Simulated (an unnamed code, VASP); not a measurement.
# GeSe: VASP beside the unnamed code, part 2 of 3

Aim: how closely do two programs agree when they are given the same cell, functional and k mesh? The cell is taken from a series of runs on this material, whose earlier steps may have relaxed, scaled, displaced or heated it; both programs get it as it stands.

VASP 6.6.1 and the unnamed code.

So far: The structure; the unnamed code: zone-centre phonons, PBE.

### Step 3. VASP: zone-centre phonons, PBE

Level of this step: PBE; plane waves and PAW (Ge_d, Se) (VASP).

The same cell, functional and mesh now go to VASP, with its own data sets.

Lines of VASP's logs that name or quote its potential files are left out.

Input file INCAR:

```
SYSTEM = GeSe
PREC = Accurate
ENCUT = 500
EDIFF = 1E-08
NELM = 120
ISMEAR = 0
SIGMA = 0.01
LREAL = .FALSE.
ALGO = Normal
GGA = PE
NBANDS = 49
LORBIT = 11
LWAVE = .FALSE.
LCHARG = .FALSE.
ISIF = 2
IBRION = 8
LASPH = .TRUE.
GGA_COMPAT = .FALSE.
EFERMI = MIDGAP
KPAR = 2
```

Input file POSCAR:

```
GeSe
1.0
   11.2058797659      0.0000000000      0.0000000000
    0.0000000000      3.8869636119      0.0000000000
    0.0000000000      0.0000000000      4.5142390920
Ge Se
4 4
Direct
    0.1271585517      0.7500000000      0.8796548581
    0.6271585517      0.7500000000      0.6203451419
    0.3728414483      0.2500000000      0.3796548581
    0.8728414483      0.2500000000      0.1203451419
    0.8528777543      0.7500000000      0.5017531878
    0.3528777543      0.7500000000      0.9982468122
    0.6471222457      0.2500000000      0.0017531878
    0.1471222457      0.2500000000      0.4982468122
```

Input file KPOINTS:

```
Automatic mesh
0
Gamma
4 6 6
0 0 0
```

The projector-augmented-wave data sets are Ge_d and Se (PBE family, release 64).

On the command line:

```console
$ mpirun -np 2 vasp_std
```

The log of the run:

```text
[banner, memory and clock lines left out]
running    2 mpi-ranks, on    1 nodes
 distrk:  each k-point on    1 cores,    2 groups
 distr:  one band on    1 cores,    1 groups

 POSCAR found type information on POSCAR GeSe
 POSCAR found :  2 types and       8 ions
 LDA part: xc-table for (Slater+PW92), standard interpolation
 POSCAR, INCAR and KPOINTS ok, starting setup
 FFT: planning ... GRIDC
 FFT: planning ... GRID_SOFT
 FFT: planning ... GRID
 WAVECAR not read
 entering main loop
       N       E                     dE             d eps       ncg     rms          rms(c)
DAV:   1     0.893679098522E+03    0.89368E+03   -0.35744E+04  5918   0.330E+03
DAV:   2     0.141198983803E+03   -0.75248E+03   -0.72170E+03  4704   0.926E+02
DAV:   3    -0.210397519244E+02   -0.16224E+03   -0.15533E+03  5557   0.221E+02
DAV:   4    -0.338936867580E+02   -0.12854E+02   -0.12690E+02  5625   0.689E+01
DAV:   5    -0.342674264728E+02   -0.37374E+00   -0.37256E+00  5517   0.124E+01    0.652E+00
DAV:   6    -0.338910994234E+02    0.37633E+00   -0.75251E-01  6535   0.464E+00    0.404E+00
DAV:   7    -0.338841950480E+02    0.69044E-02   -0.29027E-01  5954   0.192E+00    0.119E+00
DAV:   8    -0.338825325591E+02    0.16625E-02   -0.28550E-02  6343   0.129E+00    0.220E-01
DAV:   9    -0.338829658597E+02   -0.43330E-03   -0.42374E-03  5725   0.500E-01    0.827E-02
DAV:  10    -0.338830452413E+02   -0.79382E-04   -0.40984E-04  5358   0.991E-02    0.336E-02
DAV:  11    -0.338830826270E+02   -0.37386E-04   -0.65474E-05  6107   0.585E-02    0.130E-02
DAV:  12    -0.338830785556E+02    0.40714E-05   -0.12178E-05  5808   0.184E-02    0.325E-03
DAV:  13    -0.338830790954E+02   -0.53979E-06   -0.23711E-06  5242   0.715E-03    0.127E-03
DAV:  14    -0.338830790371E+02    0.58324E-07   -0.16316E-07  5831   0.274E-03    0.585E-04
DAV:  15    -0.338830789250E+02    0.11203E-06   -0.52454E-08  4464   0.101E-03    0.203E-04
DAV:  16    -0.338830789366E+02   -0.11552E-07   -0.18202E-09  3218   0.301E-04    0.993E-05
DAV:  17    -0.338830789414E+02   -0.48331E-08   -0.10304E-09  2868   0.188E-04
   1 F= -.33883079E+02 E0= -.33883079E+02  d E =0.000000E+00
 Linear response reoptimize wavefunctions to high precision
DAV:   1    -0.338830789420E+02   -0.55661E-09   -0.23395E-10  2915   0.112E-04
DAV:   2    -0.338830789420E+02   -0.65484E-10   -0.69744E-11  2820   0.572E-05
 Linear response DOF=           6
 Linear response progress:
  Degree of freedom:   1/  6
       N       E                     dE             d eps       ncg     rms          rms(c)
RMM:   1    -0.200334363629E+00   -0.20033E+00    0.56653E+00  6259   0.329E+01
RMM:   2    -0.204933348752E+00   -0.45990E-02   -0.14097E-02  8921   0.866E-01    0.745E-02
RMM:   3    -0.205358419924E+00   -0.42507E-03   -0.30634E-03 10162   0.331E-01    0.436E-02
RMM:   4    -0.205241113293E+00    0.11731E-03   -0.52505E-04  9919   0.815E-02    0.209E-02
RMM:   5    -0.205154096986E+00    0.87016E-04    0.40581E-05 10602   0.406E-02    0.615E-03
RMM:   6    -0.205163931414E+00   -0.98344E-05    0.21194E-06 11084   0.131E-02    0.212E-03
RMM:   7    -0.205180506982E+00   -0.16576E-04    0.16736E-05 11177   0.477E-03    0.545E-04
RMM:   8    -0.205183464705E+00   -0.29577E-05    0.63052E-06 10413   0.215E-03    0.330E-04
RMM:   9    -0.205185974686E+00   -0.25100E-05    0.56920E-06 11515   0.110E-03    0.118E-04
RMM:  10    -0.205186453360E+00   -0.47867E-06    0.43178E-06 10733   0.603E-04    0.567E-05
RMM:  11    -0.205187162986E+00   -0.70963E-06    0.16593E-06 11810   0.393E-04    0.441E-05
RMM:  12    -0.205188025610E+00   -0.86262E-06   -0.77027E-07 10969   0.308E-04    0.161E-05
RMM:  13    -0.205187834648E+00    0.19096E-06    0.16856E-07 11461   0.232E-04    0.187E-05
RMM:  14    -0.205188159085E+00   -0.32444E-06   -0.13603E-06 12061   0.192E-04    0.800E-06
[...]
RMM:  18    -0.205188342366E+00   -0.60790E-07   -0.11461E-06 12865   0.127E-04    0.130E-06
RMM:  19    -0.205188342267E+00    0.99069E-10   -0.79066E-07 12972   0.121E-04    0.651E-07
RMM:  20    -0.205188354118E+00   -0.11851E-07   -0.10266E-06 12438   0.116E-04    0.171E-06
RMM:  21    -0.205188328265E+00    0.25853E-07   -0.57528E-07 12206   0.113E-04    0.198E-06
RMM:  22    -0.205188347532E+00   -0.19267E-07   -0.80612E-07 11992   0.111E-04    0.268E-06
RMM:  23    -0.205188320931E+00    0.26602E-07   -0.42666E-07 12143   0.110E-04    0.278E-06
RMM:  24    -0.205188352285E+00   -0.31355E-07   -0.82388E-07 12174   0.109E-04    0.291E-06
RMM:  25    -0.205188322232E+00    0.30054E-07   -0.39307E-07 11846   0.108E-04    0.316E-06
 first order change of Fermi-energy   0.34296E+00
 force on displaced ion       1 direction 1 :  -5.125   0.000   0.899
 Linear response progress:
  Degree of freedom:   2/  6
       N       E                     dE             d eps       ncg     rms          rms(c)
RMM:   1    -0.187952858605E+00   -0.18795E+00    0.52920E+00  8968   0.314E+01
RMM:   2    -0.194418108783E+00   -0.64653E-02   -0.13190E-02 13667   0.545E-01    0.534E-02
RMM:   3    -0.194385655577E+00    0.32453E-04   -0.68607E-04 13416   0.141E-01    0.327E-02
RMM:   4    -0.194229573349E+00    0.15608E-03   -0.14720E-04 14694   0.573E-02    0.467E-03
RMM:   5    -0.194237815246E+00   -0.82419E-05   -0.60605E-05 14715   0.177E-02    0.179E-03
[...]
RMM:  11    -0.196332018105E+00   -0.26650E-06   -0.11108E-06 11688   0.307E-04    0.167E-05
RMM:  12    -0.196332246758E+00   -0.22865E-06   -0.11700E-06 11538   0.228E-04    0.551E-06
RMM:  13    -0.196332273578E+00   -0.26819E-07   -0.67999E-07 11608   0.182E-04    0.357E-06
RMM:  14    -0.196332306419E+00   -0.32842E-07   -0.80393E-07 12201   0.154E-04    0.193E-06
RMM:  15    -0.196332257916E+00    0.48503E-07    0.69822E-08 11918   0.137E-04    0.490E-07
RMM:  16    -0.196332251457E+00    0.64590E-08    0.99465E-08 12544   0.126E-04    0.975E-07
 first order change of Fermi-energy  -0.23687E+00
 force on displaced ion       1 direction 3 :   0.880   0.000  -5.385
 Linear response progress:
  Degree of freedom:   4/  6
       N       E                     dE             d eps       ncg     rms          rms(c)
RMM:   1    -0.101628517275E+00   -0.10163E+00    0.86995E-02 10797   0.979E-01
RMM:   2    -0.100562098254E+00    0.10664E-02   -0.65738E-03  8841   0.359E-01    0.758E-02
RMM:   3    -0.100467936437E+00    0.94162E-04    0.10916E-03  9464   0.137E-01    0.412E-02
RMM:   4    -0.100633213777E+00   -0.16528E-03    0.10104E-03  9471   0.770E-02    0.114E-02
RMM:   5    -0.100713817667E+00   -0.80604E-04    0.48845E-04  9561   0.337E-02    0.444E-03
RMM:   6    -0.100752399653E+00   -0.38582E-04    0.26752E-04  9725   0.184E-02    0.191E-03
RMM:   7    -0.100762833827E+00   -0.10434E-04    0.18816E-04  9718   0.107E-02    0.591E-04
RMM:   8    -0.100772477445E+00   -0.96436E-05    0.90258E-05  9824   0.700E-03    0.271E-04
RMM:   9    -0.100775196653E+00   -0.27192E-05    0.64139E-05  9926   0.439E-03    0.145E-04
RMM:  10    -0.100779399395E+00   -0.42027E-05    0.23483E-05 10069   0.275E-03    0.791E-05
RMM:  11    -0.100779788413E+00   -0.38902E-06    0.20514E-05 10053   0.160E-03    0.239E-05
RMM:  12    -0.100780959316E+00   -0.11709E-05    0.87535E-06 10459   0.968E-04    0.212E-05
RMM:  13    -0.100781228655E+00   -0.26934E-06    0.60867E-06 10271   0.540E-04    0.946E-06
RMM:  14    -0.100781589995E+00   -0.36134E-06    0.25373E-06 10446   0.278E-04    0.676E-06
RMM:  15    -0.100781706864E+00   -0.11687E-06    0.15622E-06 10447   0.205E-04    0.526E-06
RMM:  16    -0.100781819127E+00   -0.11226E-06    0.43946E-07 10635   0.123E-04    0.256E-06
RMM:  17    -0.100781820423E+00   -0.12963E-08    0.11102E-07 10821   0.106E-04    0.111E-06
RMM:  18    -0.100781823757E+00   -0.33346E-08    0.11969E-07 10668   0.933E-05    0.568E-07
RMM:  19    -0.100781821212E+00    0.25456E-08    0.52437E-08 10370   0.874E-05    0.184E-07
 first order change of Fermi-energy   0.13844E+00
 force on displaced ion       5 direction 1 :  -5.651   0.000   0.594
 Linear response progress:
  Degree of freedom:   5/  6
       N       E                     dE             d eps       ncg     rms          rms(c)
RMM:   1    -0.817586246160E-01   -0.81759E-01    0.81390E-02 14651   0.827E-01
RMM:   2    -0.811509354575E-01    0.60769E-03   -0.46480E-03 11952   0.220E-01    0.733E-02
RMM:   3    -0.814018099505E-01   -0.25087E-03   -0.24707E-04 13321   0.487E-02    0.422E-02
RMM:   4    -0.817438264623E-01   -0.34202E-03   -0.74989E-05 14071   0.301E-02    0.511E-03
RMM:   5    -0.817181658810E-01    0.25661E-04   -0.74111E-06 14721   0.630E-03    0.283E-03
RMM:   6    -0.817128712869E-01    0.52946E-05   -0.22374E-07 13974   0.191E-03    0.874E-04
RMM:   7    -0.817211661017E-01   -0.82948E-05   -0.30478E-07 14602   0.813E-04    0.343E-04
RMM:   8    -0.817221209596E-01   -0.95486E-06   -0.10759E-07 14080   0.265E-04    0.573E-05
RMM:   9    -0.817220058626E-01    0.11510E-06   -0.38010E-08 14884   0.131E-04    0.127E-05
RMM:  10    -0.817220986870E-01   -0.92824E-07    0.42839E-08 15298   0.898E-05    0.471E-06
RMM:  11    -0.817220927001E-01    0.59869E-08    0.12789E-07 15402   0.790E-05    0.175E-06
RMM:  12    -0.817221074751E-01   -0.14775E-07    0.11491E-07 15099   0.760E-05    0.461E-07
RMM:  13    -0.817221057947E-01    0.16803E-08    0.68131E-08 14105   0.749E-05    0.406E-07
 first order change of Fermi-energy   0.80510E-04
 force on displaced ion       5 direction 2 :  -0.000  -4.129  -0.000
 Linear response progress:
  Degree of freedom:   6/  6
       N       E                     dE             d eps       ncg     rms          rms(c)
RMM:   1    -0.876036657915E-01   -0.87604E-01    0.80779E-02 10739   0.996E-01
RMM:   2    -0.859038457797E-01    0.16998E-02   -0.65356E-03  8784   0.381E-01    0.750E-02
RMM:   3    -0.858723334248E-01    0.31512E-04    0.92810E-04  9354   0.139E-01    0.404E-02
RMM:   4    -0.860970120792E-01   -0.22468E-03    0.65795E-04  9522   0.760E-02    0.106E-02
RMM:   5    -0.861751429123E-01   -0.78131E-04    0.38174E-04  9664   0.320E-02    0.358E-03
RMM:   6    -0.862008550374E-01   -0.25712E-04    0.15987E-04  9736   0.178E-02    0.178E-03
RMM:   7    -0.862067045707E-01   -0.58495E-05    0.99152E-05  9634   0.100E-02    0.489E-04
RMM:   8    -0.862124206089E-01   -0.57160E-05    0.48553E-05  9880   0.662E-03    0.211E-04
RMM:   9    -0.862147264668E-01   -0.23059E-05    0.28294E-05  9856   0.379E-03    0.110E-04
RMM:  10    -0.862161979538E-01   -0.14715E-05    0.14734E-05 10138   0.240E-03    0.647E-05
RMM:  11    -0.862168983356E-01   -0.70038E-06    0.77962E-06 10181   0.133E-03    0.242E-05
RMM:  12    -0.862172962392E-01   -0.39790E-06    0.36554E-06 10491   0.773E-04    0.140E-05
RMM:  13    -0.862175110121E-01   -0.21477E-06    0.13308E-06 10400   0.394E-04    0.641E-06
RMM:  14    -0.862176676610E-01   -0.15665E-06   -0.30652E-07 10409   0.221E-04    0.260E-06
RMM:  15    -0.862176637024E-01    0.39586E-08   -0.22519E-07 10537   0.155E-04    0.246E-06
RMM:  16    -0.862176696616E-01   -0.59592E-08   -0.16042E-07 10464   0.115E-04    0.904E-07
RMM:  17    -0.862176710194E-01   -0.13578E-08   -0.30611E-07 10545   0.102E-04    0.536E-07
RMM:  18    -0.862176683155E-01    0.27039E-08   -0.16302E-07 10199   0.907E-05    0.223E-07
RMM:  19    -0.862176686951E-01   -0.37964E-09   -0.34538E-07 10174   0.858E-05    0.191E-07
RMM:  20    -0.862176680605E-01    0.63468E-09   -0.26088E-07 10028   0.827E-05    0.158E-07
RMM:  21    -0.862176673095E-01    0.75095E-09   -0.26214E-07 10370   0.808E-05    0.136E-07
RMM:  22    -0.862176667002E-01    0.60929E-09   -0.38637E-07 10121   0.796E-05    0.133E-07
RMM:  23    -0.862176665939E-01    0.10635E-09   -0.19999E-07 10096   0.790E-05    0.847E-08
 first order change of Fermi-energy  -0.73187E-01
 force on displaced ion       5 direction 3 :   0.610   0.000  -5.731
 Linear response finished
```

(Part 2 of 3 ends here.)

[Lines on the potential files, build, host, timing and source positions are cut from VASP's logs without a mark.]

[Logs are printed without paths, hosts, clocks, repeated set-up lines and the standing remarks that a program may print on its own settings, such as how far it seeks lower states.]

[Hosts, paths, dates, database ids (printed as entryN), source tags and the programs' standing remarks are cut or masked in the printed files.]

[VASP runs that did not converge can be left out without a line of their own.]
